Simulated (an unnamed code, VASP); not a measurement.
# Cross-check of Hf between VASP and the unnamed code, part 2 of 2

One calculation is typed for both programs; each brings its own data sets. How far apart do they land? The cell is taken from a series of runs on this material, whose earlier steps may have relaxed, scaled, displaced or heated it; both programs get it as it stands.

VASP 6.6.1 and the unnamed code.

So far. Step 5 (unnamed code: single point, PBEsol, pair 2): The run ends at a pressure of 2.46 GPa, with forces up to 0.98 eV/Å.

## 6. VASP: single point, PBEsol, pair 2

Level of this step: PBEsol; plane waves and PAW (Hf_pv) (VASP).

The same cell, functional, mesh and smearing now go to VASP, with its own data sets.

File INCAR:

```
SYSTEM = Hf
PREC = Accurate
ENCUT = 500
EDIFF = 1E-06
NELM = 120
ISMEAR = 1
SIGMA = 0.2
LREAL = .FALSE.
ALGO = Normal
GGA = PS
NBANDS = 26
LASPH = .TRUE.
LORBIT = 11
LWAVE = .FALSE.
LCHARG = .FALSE.
ISIF = 2
GGA_COMPAT = .FALSE.
KPAR = 2
```

File POSCAR:

```
Hf
1.0
   -1.7446091036      1.7446091036      1.7446091036
    0.0000000000     -3.4892182072      3.4892182072
    5.2338273108      1.7446091036      1.7446091036
Hf
4
Direct
    0.0939610612      1.0000000000      0.9816409864
    0.6560389388      0.5000000000      0.2683590136
    0.4060389388      1.0000000000      0.5183590136
    0.3439610612      0.5000000000      0.7316409864
```

File KPOINTS:

```
Automatic mesh
0
Gamma
14 8 8
0 0 0
```

Potentials, in the order of the species: Hf_pv (PBE family, release 64).

Command:

```bash
$ mpirun -np 2 vasp_std
```

Numbers of over 12 decimals in the logs are rounded to 6 here.

The program printed:

```text
[banner, memory and clock lines left out]
running    2 mpi-ranks, on    1 nodes
[...]
[... a notice as in an earlier step ...]

 LDA part: xc-table for (Slater+PW92), standard interpolation
 POSCAR, INCAR and KPOINTS ok, starting setup
[...]
entering main loop
       N       E                     dE             d eps       ncg     rms          rms(c)
DAV:   1     0.144786145066E+03    0.14479E+03   -0.21845E+04 15144   0.143E+03
DAV:   2    -0.343823577699E+02   -0.17917E+03   -0.17577E+03 17810   0.340E+02
DAV:   3    -0.427581619694E+02   -0.83758E+01   -0.81070E+01 20180   0.445E+01
DAV:   4    -0.429538158683E+02   -0.19565E+00   -0.19393E+00 18378   0.678E+00
[...]
DAV:  13    -0.413703089187E+02    0.52184E-05   -0.43169E-05 18934   0.436E-02    0.172E-02
DAV:  14    -0.413703099884E+02   -0.10696E-05   -0.71316E-06 15542   0.162E-02    0.195E-02
DAV:  15    -0.413703095321E+02    0.45631E-06   -0.34016E-07  8654   0.383E-03
   1 F= -.41370310E+02 E0= -.41368859E+02  d E =-.435302E-02
```

Parts of OUTCAR (step 6):

```text
  Total        2.0401820      0.6708424      0.6708424     -0.9544267     -1.0077379     -0.9544268
  in kB       38.4738015     12.6507633     12.6507633    -17.9986018    -19.0039453    -17.9986032
  external PRESSURE =      21.2584427 kB  Pullay stress =       0.0000000 kB

 POSITION                                       TOTAL-FORCE (eV/Angst)
 -----------------------------------------------------------------------------------
      4.97381      1.87651      1.87651         0.874431     -0.295449     -0.295449
      0.26001     -0.13190      3.35732        -0.874431      0.295449      0.295449
      2.00462      1.61271      1.61271        -0.165411     -0.263090     -0.263090
      3.22920      0.13190      3.62111         0.165411      0.263090      0.263090
 -----------------------------------------------------------------------------------
    total drift:                                0.000000      0.000000      0.000000

  FREE ENERGIE OF THE ION-ELECTRON SYSTEM (eV)
  ---------------------------------------------------
  free  energy   TOTEN  =       -41.3703095321 eV

  energy  without entropy=      -41.3659565160  energy(sigma->0) =      -41.36885853

[... 2 parts as in an earlier step ...]

[... 1 further part left out ...]
[key lines of the parts left out:]
E-fermi :   4.8307
```

The run ends at a pressure of 2.13 GPa, with forces up to 0.97 eV/Å.

## 7. Differences

What differs besides the data sets and the points named for the pairs above, as far as they apply: the data sets hold 104 valence electrons in the unnamed code (on its PAW soft_1 files) and 40 in VASP. Total energies have different zeros and are not compared.

Compared:

| quantity | unnamed code | VASP | difference |
| --- | --- | --- | --- |
| pressure (GPa) | 2.46 | 2.13 | +0.34 |

Forces (eV/Å; atoms numbered as in POSCAR):

| atom | unnamed code x, y, z | VASP x, y, z |
| --- | --- | --- |
| Hf1 | 0.891, -0.291, -0.291 | 0.874, -0.295, -0.295 |
| Hf2 | -0.891, 0.291, 0.291 | -0.874, 0.295, 0.295 |
| Hf3 | -0.191, -0.265, -0.265 | -0.165, -0.263, -0.263 |
| Hf4 | 0.191, 0.265, 0.265 | 0.165, 0.263, 0.263 |

The forces differ by 13 meV/Å r.m.s., which is 2.9 % of the r.m.s. force of 0.429 eV/Å (both taken over all components).

## 8. The unnamed code: single point, PBEsol, pair 3

A single point takes one fixed geometry, so differences don't come from the geometry; what else differs is listed under the comparison.

The cell is taken from a series of runs on this material, whose earlier steps may have relaxed, scaled, displaced or heated it; both programs get it as it stands.

File input.yaml:

```yaml
crystal:
  lattice:
    - [-1.7446091036, 1.7446091036, 1.7446091036]
    - [0.0, -3.4892182072, 3.4892182072]
    - [5.2338273108, 1.7446091036, 1.7446091036]
  atoms:
    - { symbol: Hf, position: [0.1321327423, 0.0, -0.0258173629] }
    - { symbol: Hf, position: [0.6178672577, 0.5, 0.2758173629] }
    - { symbol: Hf, position: [0.3678672577, 0.0, 0.5258173629] }
    - { symbol: Hf, position: [0.3821327423, 0.5, 0.7241826371] }
kpoints:
  mp_grid: { grid: [14, 8, 8] }
hamiltonian:
  xc: pbesol
  pseudopotentials: { kind: paw, paw: { folder: soft_1 }, xc_functional: pbe }
scf:
  occupations: { method: methfessel_paxton, width: 0.2 }
output:
  forces: true
  stress: true
  eigenvalues: true
```

Command:

```bash
$ dft run input.yaml --threads 4 --pin off --max-ram 10240MiB --backend cpu --events-out ev --progress --plain --runs-dir out
```

The program printed:

```text
[...]
Crystal: 4 atoms, lattice volume = 84.960 Å³
Basis set: ecut = 420 eV, 1637 PW (Γ), exchange–correlation on 48×72×80 points (8 copies of the dense FFT grid, shifted against one another)
Bands: 63, of which v1, the nominal top of the filled ones, is band 52 counted from 1 (51 counted from 0)
Symmetry: 4 space group operations
[...]
k-points: 290 of 896
[...]
k-point 0: bands = [... 48 lower, 17.7341, 17.8881, 18.1166, 18.5656, 19.1499, 19.3741, 20.0417, 20.8121, ... 7 higher]
  k-point 1: bands = [... 48 lower, 17.7850, 17.9744, 18.1884, 18.6218, 19.0630, 19.2844, 19.9004, 20.9203, ... 7 higher]
  k-point 2: bands = [... 48 lower, 17.9475, 18.2030, 18.3090, 18.6410, 18.7007, 19.3094, 19.5526, 20.6553, ... 7 higher]
  k-point 289: bands = [... 48 lower, 17.2334, 17.2334, 18.2311, 18.2311, 19.0220, 19.0220, 20.1894, 20.1894, ... 7 higher]
[key lines of the parts left out:]
SCF converged after 10 iterations
Free energy (F): -62394.164597 eV
Fermi energy:    18.764120 eV
P = ⅓ Tr σ = 4.3811 GPa (43.811 kbar)
```

It took 22 s on 4 threads of Arm Neoverse V2, shared host; peak memory 1.2 GiB.

The run ends at a pressure of 4.38 GPa, with forces up to 1.6 eV/Å.

## 9. VASP: single point, PBEsol, pair 3

The same cell, functional, mesh and smearing now go to VASP, with its own data sets.

INCAR is that of step 6.

File POSCAR:

```
Hf
1.0
   -1.7446091036      1.7446091036      1.7446091036
    0.0000000000     -3.4892182072      3.4892182072
    5.2338273108      1.7446091036      1.7446091036
Hf
4
Direct
    0.1321327423      1.0000000000      0.9741826371
    0.6178672577      0.5000000000      0.2758173629
    0.3678672577      1.0000000000      0.5258173629
    0.3821327423      0.5000000000      0.7241826371
```

KPOINTS is that of step 6.

Command:

```bash
$ mpirun -np 2 vasp_std
```

The program printed:

```text
[... set-up lines as in an earlier step ...]
 entering main loop
       N       E                     dE             d eps       ncg     rms          rms(c)
DAV:   1     0.145629135035E+03    0.14563E+03   -0.21787E+04 15120   0.143E+03
DAV:   2    -0.340280856533E+02   -0.17966E+03   -0.17619E+03 17882   0.341E+02
DAV:   3    -0.424567700843E+02   -0.84287E+01   -0.81698E+01 20282   0.449E+01
DAV:   4    -0.426519577922E+02   -0.19519E+00   -0.19356E+00 18558   0.682E+00
[...]
DAV:  13    -0.409747072014E+02    0.12158E-04   -0.59925E-05 19078   0.520E-02    0.404E-02
DAV:  14    -0.409747084752E+02   -0.12738E-05   -0.12990E-05 17532   0.228E-02    0.219E-02
DAV:  15    -0.409747079628E+02    0.51234E-06   -0.67919E-07  8776   0.521E-03
   1 F= -.40974708E+02 E0= -.40973860E+02  d E =-.254523E-02
```

From OUTCAR (step 9):

```text
  Total        5.4736628      0.4487852      0.4487852     -0.3705942     -1.7132685     -0.3705942
  in kB      103.2224668      8.4632015      8.4632015     -6.9886745    -32.3088588     -6.9886743
  external PRESSURE =      40.0496232 kB  Pullay stress =       0.0000000 kB

 POSITION                                       TOTAL-FORCE (eV/Angst)
 -----------------------------------------------------------------------------------
      4.86818      1.93009      1.93009         1.535266     -0.308330     -0.308330
      0.36564     -0.18548      3.30374        -1.535266      0.308330      0.308330
      2.11025      1.55913      1.55913        -1.238697     -0.479212     -0.479212
      3.12357      0.18548      3.67470         1.238697      0.479212      0.479212
 -----------------------------------------------------------------------------------
    total drift:                                0.000000     -0.000000      0.000000

  FREE ENERGIE OF THE ION-ELECTRON SYSTEM (eV)
  ---------------------------------------------------
  free  energy   TOTEN  =       -40.9747079628 eV

  energy  without entropy=      -40.9721627300  energy(sigma->0) =      -40.97385955

[... 2 parts as in an earlier step ...]

[... 1 further part left out ...]
[key lines of the parts left out:]
E-fermi :   4.8246
```

The run ends at a pressure of 4.00 GPa, with forces up to 1.6 eV/Å.

## 10. Side by side

What differs besides the data sets and the points named for the pairs above, as far as they apply: the data sets hold 104 valence electrons in the unnamed code (on its PAW soft_1 files) and 40 in VASP. Total energies have different zeros and are not compared.

Both answers:

| quantity | unnamed code | VASP | difference |
| --- | --- | --- | --- |
| pressure (GPa) | 4.38 | 4.00 | +0.38 |

Forces (eV/Å; atoms numbered as in POSCAR):

| atom | unnamed code x, y, z | VASP x, y, z |
| --- | --- | --- |
| Hf1 | 1.563, -0.299, -0.299 | 1.535, -0.308, -0.308 |
| Hf2 | -1.563, 0.299, 0.299 | -1.535, 0.308, 0.308 |
| Hf3 | -1.275, -0.488, -0.488 | -1.239, -0.479, -0.479 |
| Hf4 | 1.275, 0.488, 0.488 | 1.239, 0.479, 0.479 |

The forces differ by 20 meV/Å r.m.s., which is 2.3 % of the r.m.s. force of 0.870 eV/Å (both taken over all components).

## 11. Outcome

```json
{
 "r.m.s. force difference (single point, PBEsol, pair 1)": "2.9 % of the r.m.s. force",
 "r.m.s. force difference (single point, PBEsol, pair 2)": "2.9 % of the r.m.s. force",
 "r.m.s. force difference (single point, PBEsol, pair 3)": "2.3 % of the r.m.s. force"
}
```

What this shows: The r.m.s. force difference is 2.9 % of the r.m.s. force (single point, PBEsol, pair 1), at about the 3 % picked in this series as the mark of a large difference. The data sets hold unlike numbers of valence electrons (104 in the unnamed code and 40 in VASP), so part of the differences may come from the potentials. How closely two codes agree says nothing of how well the functional describes the real material.

[Lines on the potential files, build, host, timing and source positions are cut from VASP's logs without a mark.]

[Logs are printed without paths, hosts, clocks, repeated set-up lines and the standing remarks that a program may print on its own settings, such as how far it seeks lower states.]

[Hosts, paths, dates, database ids (printed as entryN), source tags and the programs' standing remarks are cut or masked in the printed files.]

[VASP runs that did not converge can be left out without a line of their own.]
